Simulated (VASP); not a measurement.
# LaGaO3 (Pm-3m) in VASP: a series of runs

The runs below take LaGaO3 through relaxation of cell and atoms, with PBEsol.

Program: VASP 6.6.1. These are calculated values, not measurements. Logs are shortened: lines on timing, memory, paths and dates and some standing lists are left out, and cuts for length are marked.

## 1. The cell of the first run

It takes space group Pm-3m (No. 221, cubic). The conventional cell has a = 3.913 Å, b = 3.913 Å, c = 3.913 Å, α = 90.00°, β = 90.00°, γ = 90.00°. Within 3.6 Å of La (site symmetry m-3m) lie 12 O at 2.77 Å and 8 Ga at 3.39 Å. Within 2.6 Å of Ga (site symmetry m-3m) lie 6 O at 1.96 Å. O (site symmetry 4/mmm) has 2 Ga at 1.96 Å within 2.6 Å.

## 2. Relaxation of cell and atoms, PBEsol, target pressure 4 GPa, at which the enthalpy is minimised

File INCAR:

```
PREC     = Accurate       # precision mode
ENCUT    = 600            # plane-wave cutoff, eV
EDIFF    = 1E-6           # SCF threshold, eV
ISMEAR   = 0              # smearing method
SIGMA    = 0.01           # smearing width, eV
LREAL    = False          # projectors in reciprocal space
LASPH    = True           # aspherical terms in the spheres
NELM     = 80             # most SCF steps
ALGO     = Normal         # electronic algorithm
ISIF     = 3              # what is computed and relaxed
LWAVE    = False          # write WAVECAR
LCHARG   = False          # write CHGCAR
GGA      = PS             # functional
IBRION   = 2              # ionic algorithm
NSW      = 80             # ionic steps
EDIFFG   = -0.01          # ionic threshold
PSTRESS  = 40.0
```

File KPOINTS:

```
regular mesh
0
Gamma
  6 6 6
```

File POSCAR:

```
LaGaO3
1.0
    3.9134560000      0.0000000000      0.0000000000
    0.0000000000      3.9134560000      0.0000000000
    0.0000000000      0.0000000000      3.9134560000
La Ga O
1 1 3
Direct
    0.5000000000      0.5000000000      0.5000000000
    0.0000000000      0.0000000000      0.0000000000
    0.0000000000      0.5000000000      0.0000000000
    0.0000000000      0.0000000000      0.5000000000
    0.5000000000      0.0000000000      0.0000000000
```

Potentials or basis: VASP PAW PBE potentials, release 64 (La, Ga_d, O).

The run is started by

```
cat potpaw_PBE.64/La/POTCAR potpaw_PBE.64/Ga_d/POTCAR potpaw_PBE.64/O/POTCAR > POTCAR
mpirun -np 1 vasp_std > vasp.out
```

OUTCAR:

```text
PREC = Accurate
   ENCUT = 600
   EDIFF = 1E-6
   ISMEAR = 0
   LREAL = False
   LASPH = True
   NELM = 80
   ISIF = 3
   GGA = PS
   IBRION = 2
   NSW = 80
   EDIFFG = -0.01
   PSTRESS = 40.0

 ion  position               nearest neighbor table
   1  0.500  0.500  0.500-   3 2.77   4 2.77   5 2.77   3 2.77   5 2.77   4 2.77   5 2.77   5 2.77
                             3 2.77   4 2.77   3 2.77   4 2.77
   2  0.000  0.000  0.000-   3 1.96   4 1.96   5 1.96   4 1.96   3 1.96   5 1.96
   3  0.000  0.500  0.000-   2 1.96   2 1.96   1 2.77   1 2.77   1 2.77   1 2.77
   4  0.000  0.000  0.500-   2 1.96   2 1.96   1 2.77   1 2.77   1 2.77   1 2.77
   5  0.500  0.000  0.000-   2 1.96   2 1.96   1 2.77   1 2.77   1 2.77   1 2.77

  LATTYP: Found a simple cubic cell.
 ALAT       =     3.9134560000

  Lattice vectors:

 A1 = (   3.9134560000,   0.0000000000,   0.0000000000)
 A2 = (   0.0000000000,   3.9134560000,   0.0000000000)
 A3 = (   0.0000000000,   0.0000000000,   3.9134560000)

Analysis of symmetry for initial positions (statically):
=====================================================================
 Subroutine PRICEL returns:
 Original cell was already a primitive cell.

 Routine SETGRP: Setting up the symmetry group for a
 simple cubic supercell.

 Subroutine GETGRP returns: Found 48 space group operations
 (whereof 48 operations were pure point group operations)
 out of a pool of 48 trial point group operations.

The static configuration has the point symmetry O_h .

Analysis of symmetry for dynamics (positions and initial velocities):
=====================================================================
 Subroutine PRICEL returns:
 Original cell was already a primitive cell.

 Routine SETGRP: Setting up the symmetry group for a
 simple cubic supercell.

 Subroutine GETGRP returns: Found 48 space group operations
 (whereof 48 operations were pure point group operations)
 out of a pool of 48 trial point group operations.

The dynamic configuration has the point symmetry O_h .

 Subroutine INISYM returns: Found 48 space group operations
 (whereof 48 operations are pure point group operations),
 and found     1 'primitive' translations

----------------------------------------------------------------------------------------

                                     Primitive cell

[... 76 lines left out ...]
   dimension x,y,z NGX =    32 NGY =   32 NGZ =   32
   dimension x,y,z NGXF=    64 NGYF=   64 NGZF=   64
   ions per type =               1   1   3
   NGX,Y,Z   is equivalent  to a cutoff of  13.59, 13.59, 13.59 a.u.
   NGXF,Y,Z  is equivalent  to a cutoff of  27.19, 27.19, 27.19 a.u.
 SYSTEM =  unknown system
   PREC   = accura    normal or accurate (medium, high low for compatibility)
   ISTART =      0    job   : 0-new  1-cont  2-samecut
   ICHARG =      2    charge: 1-file 2-atom 10-const
   ISPIN  =      1    spin polarized calculation?
   LNONCOLLINEAR =      F non collinear calculations
   LSORBIT =      F    spin-orbit coupling
   LASPH  =      T    aspherical Exc in radial PAW
   ENCUT  =  600.0 eV  44.10 Ry    6.64 a.u.   7.82  7.82  7.82*2*pi/ulx,y,z
   NELM   =     80;   NELMIN=  2; NELMDL= -5     # of ELM steps
   EDIFF  = 0.1E-05   stopping-criterion for ELM
   LREAL  =      F    real-space projection
   EDIFFG = -.1E-01   stopping-criterion for IOM
   NSW    =     80    number of steps for IOM
   IBRION =      2    ionic relax: 0-MD 1-quasi-New 2-CG
   NFREE  =      1    steps in history (QN), initial steepest desc. (CG)
   ISIF   =      3    stress and relaxation
   ISYM   =      2    0-nonsym 1-usesym 2-fastsym
   POTIM  = 0.5000    time-step for ionic-motion
   TEBEG  =    0.0;   TEEND  =   0.0 temperature during run
   PSTRESS=   40.0 pullay stress
   NELECT =      42.0000    total number of electrons
   NUPDOWN=      -1.0000    fix difference up-down
   EMIN   =  10.00;   EMAX   =-10.00  energy-range for DOS
   EFERMI =   0.00;   METHOD = LEGACY
   ISMEAR =     0;   SIGMA  =   0.01  broadening in eV -4-tet -1-fermi 0-gaus
   EFERMI_NEDOS =   21; number of points for ismear=-14 and -15
   IALGO  =     38    algorithm
   IMIX   =      4    mixing-type and parameters
     AMIX     =   0.40;   BMIX     =  1.00
     AMIX_MAG =   1.60;   BMIX_MAG =  1.00
  volume/ion in A,a.u.               =      11.99        80.89
  Fermi-wavevector in a.u.,A,eV,Ry     =   1.454111  2.747871 28.768675  2.114438
  Thomas-Fermi vector in A             =   2.571299
   LORBIT       =      0    0 simple, 1 ext, 2 COOP (PROOUT), +10 PAW based schemes
   GGA     = PS    functional components
   LHFCALC =     F    Hartree Fock is set to
   AEXX    =    0.0000 exact exchange contribution
   IVDW    =     0    specifies the selected vdW correction
   LEPSILON=     F    determine dielectric tensor
   LRPA    =     F    only Hartree local field effects (RPA)
 conjugate gradient relaxation of ions
 non-spin polarized calculation
 Gauss-broadening in eV      SIGMA  =   0.01
  energy-cutoff  :      600.00
  volume of cell :       59.94
 maximum number of plane-waves:      2016
 NGX is ok and might be reduce to    32
   NGX = 15   NGY = 15   NGZ = 15

--------------------------------------- Ionic step        1  -------------------------------------------

 number of electron      41.9999963 magnetization

 Free energy of the ion-electron system (eV)
  ---------------------------------------------------
  ext. energy  EPLUGINS =         0.00000000
  ---------------------------------------------------
  free energy    TOTEN  =       -37.87611721 eV

  energy without entropy =      -37.87611721  energy(sigma->0) =      -37.87611721

------------------------ aborting loop because EDIFF is reached ----------------------------------------

  FORCE on cell =-STRESS in cart. coord.  units (eV):
  Direction    XX          YY          ZZ          XY          YZ          ZX
  --------------------------------------------------------------------------------------
  -------------------------------------------------------------------------------------
  Total       -2.5027228     -2.5027228     -2.5027228      0.0000000     -0.0000000      0.0000000
  in kB      -66.9024417    -66.9024417    -66.9024417      0.0000000     -0.0000000      0.0000000
  external PRESSURE =    -106.9024417 kB  Pullay stress =      40.0000000 kB
[... 110 lines left out ...]
--------------------------------------- Ionic step        4  -------------------------------------------

 number of electron      42.0000018 magnetization

 Free energy of the ion-electron system (eV)
  ---------------------------------------------------
  ext. energy  EPLUGINS =         0.00000000
  ---------------------------------------------------
  free energy    TOTEN  =       -37.90954524 eV

  energy without entropy =      -37.90954524  energy(sigma->0) =      -37.90954524

 E-fermi :   7.3468     XC(G=0): -12.3067

 val. band max:        7.2972840130   @ k =   0.5000   0.5000   0.5000
 cond. band min:      10.6166015660   @ k =   0.0000   0.0000   0.0000
 fundamental gap:      3.3193175531
 Fermi energy:         7.3467978239

 k-point     1 :       0.0000    0.0000    0.0000
  band No.  band energies     occupation
      1     -23.2378      2.00000
      2     -10.9018      2.00000
      3      -9.3431      2.00000
      4      -9.3431      2.00000
      5      -6.8037      2.00000
      6      -6.8037      2.00000
[... 585 lines left out ...]
  energy  without entropy=      -37.9095452442  energy(sigma->0) =      -37.90954524

  enthalpy is  TOTEN    =       -36.4972253407 eV   P V=        1.4123199035

 reached required accuracy - stopping structural energy minimisation
```

OSZICAR:

```text
N       E                     dE             d eps       ncg     rms          rms(c)
DAV:   1     0.418653382483E+03    0.41865E+03   -0.21472E+04  1128   0.325E+03
DAV:   2     0.712642404861E+02   -0.34739E+03   -0.33640E+03  1153   0.489E+02
DAV:   3    -0.302558090225E+02   -0.10152E+03   -0.97015E+02  1528   0.214E+02
DAV:   4    -0.411262129232E+02   -0.10870E+02   -0.10858E+02  1581   0.758E+01
[... 41 lines left out ...]
DAV:   2    -0.379096146865E+02    0.24608E-03   -0.95697E-04  1574   0.530E-01    0.526E-02
DAV:   3    -0.379095506756E+02    0.64011E-04   -0.27190E-04  1572   0.217E-01    0.149E-02
DAV:   4    -0.379095467336E+02    0.39420E-05   -0.67617E-05  1751   0.685E-02    0.107E-02
DAV:   5    -0.379095451807E+02    0.15528E-05   -0.20146E-05  1330   0.321E-02    0.460E-03
DAV:   6    -0.379095452442E+02   -0.63459E-07   -0.13140E-06   886   0.165E-02
   4 F= -.36497225E+02 E0= -.36497225E+02  d E =-.117450E+00
```

CONTCAR:

```text
LaGaO3
   1.00000000000000
     3.8387917861708574   -0.0000000000000000    0.0000000000000000
     0.0000000000000000    3.8387917861708574    0.0000000000000000
    -0.0000000000000000   -0.0000000000000000    3.8387917861708574
  La              Ga              O
     1     1     3
Direct
     0.5000000000000000    0.5000000000000000    0.5000000000000000
     0.0000000000000000    0.0000000000000000    0.0000000000000000
     0.0000000000000000    0.5000000000000000    0.0000000000000000
     0.0000000000000000    0.0000000000000000    0.5000000000000000
     0.5000000000000000    0.0000000000000000    0.0000000000000000

  0.00000000E+00  0.00000000E+00  0.00000000E+00
  0.00000000E+00  0.00000000E+00  0.00000000E+00
  0.00000000E+00  0.00000000E+00  0.00000000E+00
  0.00000000E+00  0.00000000E+00  0.00000000E+00
  0.00000000E+00  0.00000000E+00  0.00000000E+00
```

Run time: 67 s. Hardware: 1 thread of Intel Xeon 6975P-C (Granite Rapids), shared host; peak memory 0.22 GiB.

What came out:

| Quantity | Value |
| --- | --- |
| Free energy | -37.9095 eV |
| Relaxed volume | 11.31 Å³/atom |
| Relaxed cell | a = 3.839 Å, b = 3.839 Å, c = 3.839 Å, α = 90.00°, β = 90.00°, γ = 90.00° |
| Space group after relaxing (to 0.1 Å) | Pm-3m (No. 221) |
| Energy change on relaxing (the run minimises the enthalpy) | -6.7 meV/atom |
| Ionic steps | 4 |
| Pressure after relaxing | 4.1 GPa |
| Band gap on the k mesh | 3.32 eV (least direct gap 3.59 eV) |

The path:
```csv
step,energy change (eV),largest force (eV/Å),pressure (GPa),volume (Å³)
1,0.0000,0.0000,-6.69,59.94
2,0.1946,0.0000,18.77,53.26
3,-0.0350,0.0000,3.85,56.63
4,-0.0334,0.0000,4.13,56.57
```

Final structure:
```cif
data_structure
_symmetry_space_group_name_H-M 'P 1'
_symmetry_Int_Tables_number 1
_cell_length_a 3.8388
_cell_length_b 3.8388
_cell_length_c 3.8388
_cell_angle_alpha 90.000
_cell_angle_beta 90.000
_cell_angle_gamma 90.000
_cell_volume 56.57
loop_
_atom_site_label
_atom_site_type_symbol
_atom_site_fract_x
_atom_site_fract_y
_atom_site_fract_z
_atom_site_occupancy
La1 La 0.50000 0.50000 0.50000 1
Ga1 Ga 0.00000 0.00000 0.00000 1
O1 O 0.00000 0.50000 0.00000 1
O2 O 0.00000 0.00000 0.50000 1
O3 O 0.50000 0.00000 0.00000 1
```

Caveat: the cell is relaxed towards a set pressure, so the run minimises the enthalpy, not the energy; the PAW data sets were made with another functional, which shifts forces and pressure a little; spin-orbit coupling is left out, which moves the levels of the heavy elements. A k mesh can miss the band edges.

## 3. Relaxation of cell and atoms, PBEsol, target pressure 6 GPa, at which the enthalpy is minimised

File INCAR:

```
SYSTEM = LaGaO3
ALGO = Normal
EDIFF = 1E-6
EDIFFG = -0.01
ENCUT = 600
GGA = PS
IBRION = 2
ISIF = 3
ISMEAR = 0
LASPH = .TRUE.
LCHARG = .FALSE.
LREAL = .FALSE.
LWAVE = .FALSE.
NELM = 60
NSW = 80
PREC = Accurate
PSTRESS = 60.0
SIGMA = 0.01
```

File KPOINTS:

```
k-points
0
G
  6 6 6
  0 0 0
```

POSCAR is that of step 2.

Potentials or basis: VASP PAW PBE potentials, release 64 (La, Ga_d, O).

The run is started by

```
cat potpaw_PBE.64/La/POTCAR potpaw_PBE.64/Ga_d/POTCAR potpaw_PBE.64/O/POTCAR > POTCAR
mpirun -np 1 vasp_std > vasp.out
```

It took 64 s on 1 thread of Intel Xeon 6975P-C (Granite Rapids), shared host; peak memory 0.21 GiB.

It converged, with:

```yaml
Free_energy: -37.8933 eV
Relaxed_volume: 11.21 Å³/atom
Relaxed_cell: a = 3.827 Å, b = 3.827 Å, c = 3.827 Å, α = 90.00°, β = 90.00°, γ = 90.00°
Space_group_after_relaxing_to_0.1_Å: Pm-3m (No. 221)
Energy_change_on_relaxing_the_run_minimises_the_enthalpy: -3.4 meV/atom
Ionic_steps: 4
Pressure_after_relaxing: 6.1 GPa
Band_gap_on_the_k_mesh: 3.31 eV (least direct gap 3.59 eV)
```

The path:
| step | energy change (eV) | largest force (eV/Å) | pressure (GPa) | volume (Å³) |
| --- | --- | --- | --- | --- |
| 1 | 0.0000 | 0.0000 | -6.69 | 59.94 |
| 2 | 0.3578 | 0.0000 | 25.29 | 52.07 |
| 3 | -0.0200 | 0.0000 | 5.77 | 56.13 |
| 4 | -0.0172 | 0.0000 | 6.10 | 56.06 |

Final structure:
```cif
data_structure
_symmetry_space_group_name_H-M 'P 1'
_symmetry_Int_Tables_number 1
_cell_length_a 3.8272
_cell_length_b 3.8272
_cell_length_c 3.8272
_cell_angle_alpha 90.000
_cell_angle_beta 90.000
_cell_angle_gamma 90.000
_cell_volume 56.06
loop_
_atom_site_label
_atom_site_type_symbol
_atom_site_fract_x
_atom_site_fract_y
_atom_site_fract_z
_atom_site_occupancy
La1 La 0.50000 0.50000 0.50000 1
Ga1 Ga 0.00000 0.00000 0.00000 1
O1 O 0.00000 0.50000 0.00000 1
O2 O 0.00000 0.00000 0.50000 1
O3 O 0.50000 0.00000 0.00000 1
```

Levels at points of the mesh, in eV from the valence-band top:
```tsv
k point	band 18	band 19	band 20	band 21	band 22	band 23	band 24	band 25
(0.00, 0.00, 0.00)	-1.48	-0.28	-0.28	-0.28	3.31	3.31	4.22	4.53
(0.50, 0.00, 0.00)	-1.43	-1.43	-1.22	-1.22	4.23	4.42	4.55	4.63
(0.50, 0.50, 0.00)	-1.42	-1.42	-0.10	-0.03	4.25	4.25	4.54	4.59
(0.50, 0.50, 0.50)	-0.07	-0.07	0.00	0.00	4.41	4.41	4.41	4.64
```

Caveat: the cell is relaxed towards a set pressure, so the run minimises the enthalpy, not the energy; the PAW data sets were made with another functional, which shifts forces and pressure a little; spin-orbit coupling is left out, which moves the levels of the heavy elements.

## 4. Relaxation of cell and atoms, PBEsol, target pressure 8 GPa, at which the enthalpy is minimised

File INCAR:

```
PREC = Accurate ; ENCUT = 600
EDIFF = 1E-6 ; ISMEAR = 0
SIGMA = 0.01 ; LREAL = F
LASPH = T ; NELM = 60
ALGO = Normal ; ISIF = 3
LWAVE = F ; LCHARG = F
GGA = PS ; IBRION = 2
NSW = 80 ; EDIFFG = -0.01
PSTRESS = 80.0
```

File KPOINTS:

```
Automatic mesh
0
Gamma
  6 6 6
```

POSCAR is that of step 3.

The run is started by

```
cat potpaw_PBE.64/La/POTCAR potpaw_PBE.64/Ga_d/POTCAR potpaw_PBE.64/O/POTCAR > POTCAR
mpirun -np 1 vasp_std > vasp.out
```

It took 60 s on 1 thread of Intel Xeon 6975P-C (Granite Rapids), shared host; peak memory 0.21 GiB.

It converged, with:

* Free energy: -37.8723 eV
* Relaxed volume: 11.12 Å³/atom
* Relaxed cell: a = 3.816 Å, b = 3.816 Å, c = 3.816 Å, α = 90.00°, β = 90.00°, γ = 90.00°
* Space group after relaxing (to 0.1 Å): Pm-3m (No. 221)
* Energy change on relaxing (the run minimises the enthalpy): +0.8 meV/atom
* Ionic steps: 4
* Pressure after relaxing: 8.0 GPa
* Band gap on the k mesh: 3.30 eV (least direct gap 3.60 eV)

Step by step:
| step | energy change (eV) | largest force (eV/Å) | pressure (GPa) | volume (Å³) |
| --- | --- | --- | --- | --- |
| 1 | 0.0000 | 0.0000 | -6.69 | 59.94 |
| 2 | 0.5687 | 0.0000 | 32.47 | 50.90 |
| 3 | -0.0002 | 0.0000 | 7.65 | 55.66 |
| 4 | 0.0038 | 0.0000 | 8.04 | 55.58 |

Final structure:
```cif
data_structure
_symmetry_space_group_name_H-M 'P 1'
_symmetry_Int_Tables_number 1
_cell_length_a 3.8163
_cell_length_b 3.8163
_cell_length_c 3.8163
_cell_angle_alpha 90.000
_cell_angle_beta 90.000
_cell_angle_gamma 90.000
_cell_volume 55.58
loop_
_atom_site_label
_atom_site_type_symbol
_atom_site_fract_x
_atom_site_fract_y
_atom_site_fract_z
_atom_site_occupancy
La1 La 0.50000 0.50000 0.50000 1
Ga1 Ga 0.00000 0.00000 0.00000 1
O1 O 0.00000 0.50000 0.00000 1
O2 O 0.00000 0.00000 0.50000 1
O3 O 0.50000 0.00000 0.00000 1
```

Levels at points of the mesh, in eV from the valence-band top:
```
           k point  band 17  band 18  band 19  band 20  band 21  band 22  band 23  band 24  band 25
(0.00, 0.00, 0.00)    -1.52    -1.52    -0.30    -0.30    -0.30     3.30     3.30     4.31     4.56
(0.50, 0.00, 0.00)    -2.63    -1.46    -1.46    -1.25    -1.25     4.25     4.45     4.58     4.66
(0.50, 0.50, 0.00)    -2.47    -1.44    -1.44    -0.12    -0.03     4.27     4.27     4.56     4.62
(0.50, 0.50, 0.50)    -0.09    -0.09    -0.09     0.00     0.00     4.43     4.43     4.43     4.67
```

Caveat: the cell is relaxed towards a set pressure, so the run minimises the enthalpy, not the energy; the PAW data sets were made with another functional, which shifts forces and pressure a little; spin-orbit coupling is left out, which moves the levels of the heavy elements. A k mesh can miss the band edges.

## 5. The runs side by side

```tsv
cell	gap on the mesh (eV)	pressure (GPa)
relaxed to 4 GPa	3.32	4.1
relaxed to 6 GPa	3.31	6.1
relaxed to 8 GPa	3.30	8.0
```

Alike in all rows: task relaxation of cell and atoms; level PBEsol; potentials or basis VASP PAW PBE potentials, release 64 (La, Ga_d, O); no spin polarisation; k mesh 6 × 6 × 6; cutoff (eV) 600; smearing gaussian 0.01 eV.

Caveats: the cell is relaxed towards a set pressure, so the run minimises the enthalpy, not the energy; the PAW data sets were made with another functional, which shifts forces and pressure a little; spin-orbit coupling is left out, which moves the levels of the heavy elements.

Total energies depend on the potentials used, so only differences within one code and one set of settings carry meaning.
